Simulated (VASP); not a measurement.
What does PBE GGA, VASP's PBE PAW potentials (set 64) in VASP give for Ni (fcc)?

```
Quantity                                                              Result
----------------------------------  ----------------------------------------
space group                                                      Fm-3m (225)
cell                                 a = b = c = 3.513 Å, α = β = γ = 90.00°
volume per atom                                               10.84 Å^3/atom
band gap (over mesh and band path)  none (metal, semimetal or under 0.01 eV)
cell moment                                                          0.62 μB
Hill bulk modulus                                                    199 GPa
Hill shear modulus                                                  95.6 GPa
Poisson's ratio                                                        0.293
band gap with spin-orbit coupling                            none (metallic)
density                                                           8.99 g/cm³
C11                                                                  279 GPa
C12                                                                  160 GPa
C44                                                                  131 GPa
```
Measured: a 3.508 Å at 0 K (computed value off by +0.1 %), as given by Daniel Mejia-Rodriguez et al., Physical Review B (2018), arXiv:1807.09216 [static lattice: zero-point anharmonic expansion removed]. Finite-difference elastic constants of metals are sensitive to mesh and smearing; shear constants can be off by tens of GPa.

The compound is Ni in the fcc structure. It was relaxed first. Symmetry was kept, so distortions that lower it aren't found.
